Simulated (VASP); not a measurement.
# K2RbSbF6 (Fm-3m) in VASP: single point with PBEsol

Aim: the single point of K2RbSbF6 with PBEsol.

All numbers are computed with VASP 6.6.1; they aren't measurements. Logs are shortened: lines on timing, memory, paths and dates and some standing lists are left out, and cuts for length are marked.

## (1) The cell of the first run

The structure is cubic, space group Fm-3m (No. 225). The conventional cell has a = 9.696 Å, b = 9.696 Å, c = 9.696 Å, α = 90.00°, β = 90.00°, γ = 90.00°. K (site symmetry -43m) has 12 F at 3.44 Å and 4 Rb at 4.20 Å and 4 Sb at 4.20 Å within 4.5 Å. Within 3.5 Å of Rb (site symmetry m-3m) lie 6 F at 2.65 Å. Sb (site symmetry m-3m) has 6 F at 2.20 Å within 2.9 Å. F (site symmetry 4mm) has 1 Sb at 2.20 Å and 1 Rb at 2.65 Å within 2.9 Å.

## (2) Single point, PBEsol

INCAR

```
ALGO = Normal
EDIFF = 1E-6
ENCUT = 600
GGA = PS
GGA_COMPAT = False
ISIF = 2
ISMEAR = 0
LASPH = True
LCHARG = False
LREAL = False
LWAVE = False
NBANDS = 48
NELM = 120
PREC = Accurate
SIGMA = 0.01
```

KPOINTS

```
k-points
0
Gamma
  4 4 4
```

POSCAR

```
K2RbSbF6
1.0
    0.0000000000      4.8479230000      4.8479230000
    4.8479230000      0.0000000000      4.8479230000
    4.8479230000      4.8479230000      0.0000000000
K Rb Sb F
2 1 1 6
Direct
    0.7500000000      0.7500000000      0.7500000000
    0.2500000000      0.2500000000      0.2500000000
    0.5000000000      0.5000000000      0.5000000000
    0.0000000000      0.0000000000      0.0000000000
    0.7734990000      0.2265010000      0.2265010000
    0.2265010000      0.2265010000      0.7734990000
    0.2265010000      0.7734990000      0.7734990000
    0.2265010000      0.7734990000      0.2265010000
    0.7734990000      0.2265010000      0.7734990000
    0.7734990000      0.7734990000      0.2265010000
```

Potentials or basis: VASP PAW PBE potentials, release 64 (K_sv, Rb_sv, Sb, F).

Started as:

```
$ cat potpaw_PBE.64/K_sv/POTCAR potpaw_PBE.64/Rb_sv/POTCAR potpaw_PBE.64/Sb/POTCAR potpaw_PBE.64/F/POTCAR > POTCAR
$ mpirun -np 1 vasp_std > vasp.out
```

OUTCAR:

```text
EDIFF = 1E-6
   ENCUT = 600
   GGA = PS
   ISIF = 2
   ISMEAR = 0
   LASPH = True
   LREAL = False
   NELM = 120
   PREC = Accurate

 ion  position               nearest neighbor table
   1  0.750  0.750  0.750-   3 4.20   3 4.20   3 4.20   3 4.20
   2  0.250  0.250  0.250-   3 4.20   3 4.20   3 4.20   3 4.20
   3  0.500  0.500  0.500-   5 2.65   6 2.65   7 2.65   8 2.65   9 2.65  10 2.65   2 4.20   2 4.20
                             1 4.20   2 4.20   2 4.20   1 4.20   1 4.20   1 4.20
   4  0.000  0.000  0.000-   5 2.20   6 2.20   7 2.20   8 2.20   9 2.20  10 2.20
   5  0.773  0.227  0.227-   4 2.20   3 2.65
   6  0.227  0.227  0.773-   4 2.20   3 2.65
   7  0.227  0.773  0.773-   4 2.20   3 2.65
   8  0.227  0.773  0.227-   4 2.20   3 2.65
   9  0.773  0.227  0.773-   4 2.20   3 2.65
  10  0.773  0.773  0.227-   4 2.20   3 2.65

  LATTYP: Found a face centered cubic cell.
 ALAT       =     9.6958460000

  Lattice vectors:

 A1 = (   0.0000000000,   4.8479230000,   4.8479230000)
 A2 = (   4.8479230000,   0.0000000000,   4.8479230000)
 A3 = (   4.8479230000,   4.8479230000,   0.0000000000)

Analysis of symmetry for initial positions (statically):
=====================================================================
 Subroutine PRICEL returns:
 Original cell was already a primitive cell.

 Routine SETGRP: Setting up the symmetry group for a
 face centered cubic supercell.

 Subroutine GETGRP returns: Found 48 space group operations
 (whereof 48 operations were pure point group operations)
 out of a pool of 48 trial point group operations.

The static configuration has the point symmetry O_h .

Analysis of symmetry for dynamics (positions and initial velocities):
=====================================================================
 Subroutine PRICEL returns:
 Original cell was already a primitive cell.

 Routine SETGRP: Setting up the symmetry group for a
 face centered cubic supercell.

 Subroutine GETGRP returns: Found 48 space group operations
 (whereof 48 operations were pure point group operations)
 out of a pool of 48 trial point group operations.

The dynamic configuration has the point symmetry O_h .

 Subroutine INISYM returns: Found 48 space group operations
 (whereof 48 operations are pure point group operations),
 and found     1 'primitive' translations

----------------------------------------------------------------------------------------

                                     Primitive cell

  volume of cell :     227.8752

  direct lattice vectors                    reciprocal lattice vectors
     0.000000000  4.847923000  4.847923000    -0.103136952  0.103136952  0.103136952
     4.847923000  0.000000000  4.847923000     0.103136952 -0.103136952  0.103136952
     4.847923000  4.847923000  0.000000000     0.103136952  0.103136952 -0.103136952

  length of vectors
     6.855998456  6.855998456  6.855998456     0.178638440  0.178638440  0.178638440

  position of ions in fractional coordinates (direct lattice)
     0.750000000  0.750000000  0.750000000
     0.250000000  0.250000000  0.250000000
     0.500000000  0.500000000  0.500000000
     0.000000000  0.000000000  0.000000000
     0.773499000  0.226501000  0.226501000
     0.226501000  0.226501000  0.773499000
     0.226501000  0.773499000  0.773499000
     0.226501000  0.773499000  0.226501000
     0.773499000  0.226501000  0.773499000
     0.773499000  0.773499000  0.226501000

  ion indices of the primitive-cell ions
   primitive index   ion index
                 1           1
                 2           2
                 3           3
                 4           4
                 5           5
                 6           6
                 7           7
                 8           8
                 9           9
                10          10

----------------------------------------------------------------------------------------

 KPOINTS: k-points

Automatic generation of k-mesh.
 Grid dimensions read from file:
 generate k-points for:    4    4    4

 Generating k-lattice:

  Cartesian coordinates                     Fractional coordinates (reciprocal lattice)
    -0.025784238  0.025784238  0.025784238     0.250000000  0.000000000  0.000000000
     0.025784238 -0.025784238  0.025784238     0.000000000  0.250000000  0.000000000
     0.025784238  0.025784238 -0.025784238     0.000000000  0.000000000  0.250000000

  Length of vectors
     0.044659610  0.044659610  0.044659610

  Shift w.r.t. Gamma in fractional coordinates (k-lattice)
     0.000000000  0.000000000  0.000000000

 Subroutine IBZKPT returns following result:
 ===========================================

 Found      8 irreducible k-points:

 Following reciprocal coordinates:
            Coordinates               Weight
  0.000000  0.000000  0.000000      1.000000
  0.250000  0.000000  0.000000      8.000000
  0.500000  0.000000  0.000000      4.000000
  0.250000  0.250000  0.000000      6.000000
  0.500000  0.250000  0.000000     24.000000
 -0.250000  0.250000  0.000000     12.000000
  0.500000  0.500000  0.000000      3.000000
 -0.250000  0.500000  0.250000      6.000000
   k-points           NKPTS =      8   k-points in BZ     NKDIM =      8   number of bands    NBANDS=     48
   number of dos      NEDOS =    301   number of ions     NIONS =     10
   total plane-waves  NPLWV = 175616
   dimension x,y,z NGX =    56 NGY =   56 NGZ =   56
   dimension x,y,z NGXF=   112 NGYF=  112 NGZF=  112
   ions per type =               2   1   1   6
   NGX,Y,Z   is equivalent  to a cutoff of  13.58, 13.58, 13.58 a.u.
   NGXF,Y,Z  is equivalent  to a cutoff of  27.16, 27.16, 27.16 a.u.
 SYSTEM =  unknown system
   PREC   = accura    normal or accurate (medium, high low for compatibility)
   ISTART =      0    job   : 0-new  1-cont  2-samecut
   ICHARG =      2    charge: 1-file 2-atom 10-const
   ISPIN  =      1    spin polarized calculation?
   LNONCOLLINEAR =      F non collinear calculations
   LSORBIT =      F    spin-orbit coupling
   LASPH  =      T    aspherical Exc in radial PAW
   ENCUT  =  600.0 eV  44.10 Ry    6.64 a.u.  13.69 13.69 13.69*2*pi/ulx,y,z
   NELM   =    120;   NELMIN=  2; NELMDL= -5     # of ELM steps
   EDIFF  = 0.1E-05   stopping-criterion for ELM
   LREAL  =      F    real-space projection
   EDIFFG = 0.1E-04   stopping-criterion for IOM
   NSW    =      0    number of steps for IOM
   IBRION =     -1    ionic relax: 0-MD 1-quasi-New 2-CG
   NFREE  =      0    steps in history (QN), initial steepest desc. (CG)
   ISIF   =      2    stress and relaxation
   ISYM   =      2    0-nonsym 1-usesym 2-fastsym
   POTIM  = 0.5000    time-step for ionic-motion
   TEBEG  =    0.0;   TEEND  =   0.0 temperature during run
   PSTRESS=    0.0 pullay stress
   NELECT =      74.0000    total number of electrons
   NUPDOWN=      -1.0000    fix difference up-down
   EMIN   =  10.00;   EMAX   =-10.00  energy-range for DOS
   EFERMI =   0.00;   METHOD = LEGACY
   ISMEAR =     0;   SIGMA  =   0.01  broadening in eV -4-tet -1-fermi 0-gaus
   EFERMI_NEDOS =   21; number of points for ismear=-14 and -15
   IALGO  =     38    algorithm
   IMIX   =      4    mixing-type and parameters
     AMIX     =   0.40;   BMIX     =  1.00
     AMIX_MAG =   1.60;   BMIX_MAG =  1.00
  volume/ion in A,a.u.               =      22.79       153.78
  Fermi-wavevector in a.u.,A,eV,Ry     =   1.125260  2.126434 17.227845  1.266211
  Thomas-Fermi vector in A             =   2.261936
   LORBIT       =      0    0 simple, 1 ext, 2 COOP (PROOUT), +10 PAW based schemes
   GGA     = PS    functional components
   LHFCALC =     F    Hartree Fock is set to
   AEXX    =    0.0000 exact exchange contribution
   IVDW    =     0    specifies the selected vdW correction
   LEPSILON=     F    determine dielectric tensor
   LRPA    =     F    only Hartree local field effects (RPA)
 non-spin polarized calculation
 Gauss-broadening in eV      SIGMA  =   0.01
  energy-cutoff  :      600.00
  volume of cell :      227.88
 maximum number of plane-waves:      7648
 NGX is ok and might be reduce to    56
   NGX = 27   NGY = 27   NGZ = 27

 number of electron      73.9999976 magnetization

 Free energy of the ion-electron system (eV)
  ---------------------------------------------------
  ext. energy  EPLUGINS =         0.00000000
  ---------------------------------------------------
  free energy    TOTEN  =       -44.73481606 eV

  energy without entropy =      -44.73481606  energy(sigma->0) =      -44.73481606

 E-fermi :  -0.0550     XC(G=0):  -7.7082

 val. band max:       -0.1130717172   @ k =   0.5000   0.0000   0.0000
 cond. band min:       3.3795765506   @ k =   0.0000   0.0000   0.0000
 fundamental gap:      3.4926482679
 Fermi energy:        -0.0549898792

 k-point     1 :       0.0000    0.0000    0.0000
  band No.  band energies     occupation
      1     -30.0671      2.00000
      2     -30.0645      2.00000
      3     -24.7827      2.00000
      4     -22.2099      2.00000
      5     -22.0061      2.00000
      6     -22.0061      2.00000
[... 40 lines left out ...]
     47       6.7726      0.00000
     48       7.5028      0.00000

 k-point     2 :       0.2500    0.0000    0.0000
  band No.  band energies     occupation
      1     -30.0667      2.00000
      2     -30.0649      2.00000
      3     -24.7815      2.00000
      4     -22.2401      2.00000
      5     -21.9997      2.00000
      6     -21.9997      2.00000
[... 40 lines left out ...]
     47       7.1304      0.00000
     48       7.4074      0.00000

 k-point     3 :       0.5000    0.0000    0.0000
  band No.  band energies     occupation
      1     -30.0657      2.00000
      2     -30.0657      2.00000
      3     -24.7803      2.00000
      4     -22.2648      2.00000
      5     -21.9927      2.00000
      6     -21.9927      2.00000
[... 40 lines left out ...]
     47       6.9021      0.00000
     48       7.3511      0.00000

 k-point     4 :       0.2500    0.2500    0.0000
  band No.  band energies     occupation
      1     -30.0666      2.00000
      2     -30.0649      2.00000
      3     -24.7811      2.00000
      4     -22.2392      2.00000
      5     -22.0068      2.00000
      6     -22.0068      2.00000
[... 40 lines left out ...]
     47       7.1888      0.00000
     48       7.3239      0.00000

 k-point     5 :       0.5000    0.2500    0.0000
  band No.  band energies     occupation
      1     -30.0660      2.00000
      2     -30.0654      2.00000
      3     -24.7799      2.00000
      4     -22.2566      2.00000
      5     -22.0005      2.00000
      6     -22.0000      2.00000
[... 40 lines left out ...]
     47       7.0462      0.00000
     48       7.2159      0.00000

 k-point     6 :      -0.2500    0.2500    0.0000
  band No.  band energies     occupation
      1     -30.0661      2.00000
      2     -30.0653      2.00000
      3     -24.7803      2.00000
      4     -22.2566      2.00000
      5     -22.0072      2.00000
      6     -21.9927      2.00000
[... 40 lines left out ...]
     47       7.1108      0.00000
     48       7.2620      0.00000

 k-point     7 :       0.5000    0.5000    0.0000
  band No.  band energies     occupation
      1     -30.0661      2.00000
      2     -30.0653      2.00000
      3     -24.7795      2.00000
      4     -22.2476      2.00000
      5     -22.0076      2.00000
      6     -22.0076      2.00000
[... 40 lines left out ...]
     47       7.0593      0.00000
     48       7.1981      0.00000

 k-point     8 :      -0.2500    0.5000    0.2500
  band No.  band energies     occupation
      1     -30.0657      2.00000
      2     -30.0657      2.00000
      3     -24.7795      2.00000
      4     -22.2564      2.00000
      5     -22.0075      2.00000
      6     -22.0075      2.00000
[... 40 lines left out ...]
     47       7.0671      0.00000
     48       7.1850      0.00000

------------------------ aborting loop because EDIFF is reached ----------------------------------------

  FORCE on cell =-STRESS in cart. coord.  units (eV):
  Direction    XX          YY          ZZ          XY          YZ          ZX
  --------------------------------------------------------------------------------------
  -------------------------------------------------------------------------------------
  Total       -2.2416801     -2.2416801     -2.2416801     -0.0000000      0.0000000     -0.0000000
  in kB      -15.7611204    -15.7611204    -15.7611204     -0.0000000      0.0000000     -0.0000000
  external PRESSURE =     -15.7611204 kB  Pullay stress =       0.0000000 kB

 VOLUME and BASIS-vectors are now :
 -----------------------------------------------------------------------------
  energy-cutoff  :      600.00
  volume of cell :      227.88
      direct lattice vectors                 reciprocal lattice vectors
     0.000000000  4.847923000  4.847923000    -0.103136952  0.103136952  0.103136952
     4.847923000  0.000000000  4.847923000     0.103136952 -0.103136952  0.103136952
     4.847923000  4.847923000  0.000000000     0.103136952  0.103136952 -0.103136952

 POSITION                                       TOTAL-FORCE (eV/Angst)
 -----------------------------------------------------------------------------------
      7.27188      7.27188      7.27188        -0.000000     -0.000000     -0.000000
      2.42396      2.42396      2.42396         0.000000      0.000000     -0.000000
      4.84792      4.84792      4.84792        -0.000000      0.000000     -0.000000
      0.00000      0.00000      0.00000        -0.000000      0.000000     -0.000000
      2.19612      4.84792      4.84792        -0.136909      0.000000     -0.000000
      4.84792      4.84792      2.19612        -0.000000      0.000000     -0.136909
      7.49973      4.84792      4.84792         0.136909      0.000000     -0.000000
      4.84792      2.19612      4.84792        -0.000000     -0.136909     -0.000000
      4.84792      7.49973      4.84792        -0.000000      0.136909     -0.000000
      4.84792      4.84792      7.49973        -0.000000      0.000000      0.136909
 -----------------------------------------------------------------------------------
    total drift:                               -0.000000     -0.000000      0.000000

  FREE ENERGIE OF THE ION-ELECTRON SYSTEM (eV)
  ---------------------------------------------------
  free  energy   TOTEN  =       -44.7348160644 eV

  energy  without entropy=      -44.7348160644  energy(sigma->0) =      -44.73481606
```

Wall time 3.8 min (1 thread of Intel Xeon 8481C, shared host); peak memory 0.48 GiB.

Results:

```
Free energy            : -44.7348 eV
Pressure               : -1.6 GPa
Largest force          : 0.137 eV/Å
Band gap on the k mesh : 3.49 eV (least direct gap 3.64 eV)
```

Forces in eV/Å, atoms in the order of the input:
```
K    0.000  0.000  0.000
K    0.000  0.000  0.000
Rb   0.000  0.000  0.000
Sb   0.000  0.000  0.000
F   -0.137  0.000  0.000
F    0.000  0.000 -0.137
F    0.137  0.000  0.000
F    0.000 -0.137  0.000
F    0.000  0.137  0.000
F    0.000  0.000  0.137
```

Caveat: the PAW data sets were made with another functional, which shifts forces and pressure a little; spin-orbit coupling is left out, which moves the levels of the heavy elements.
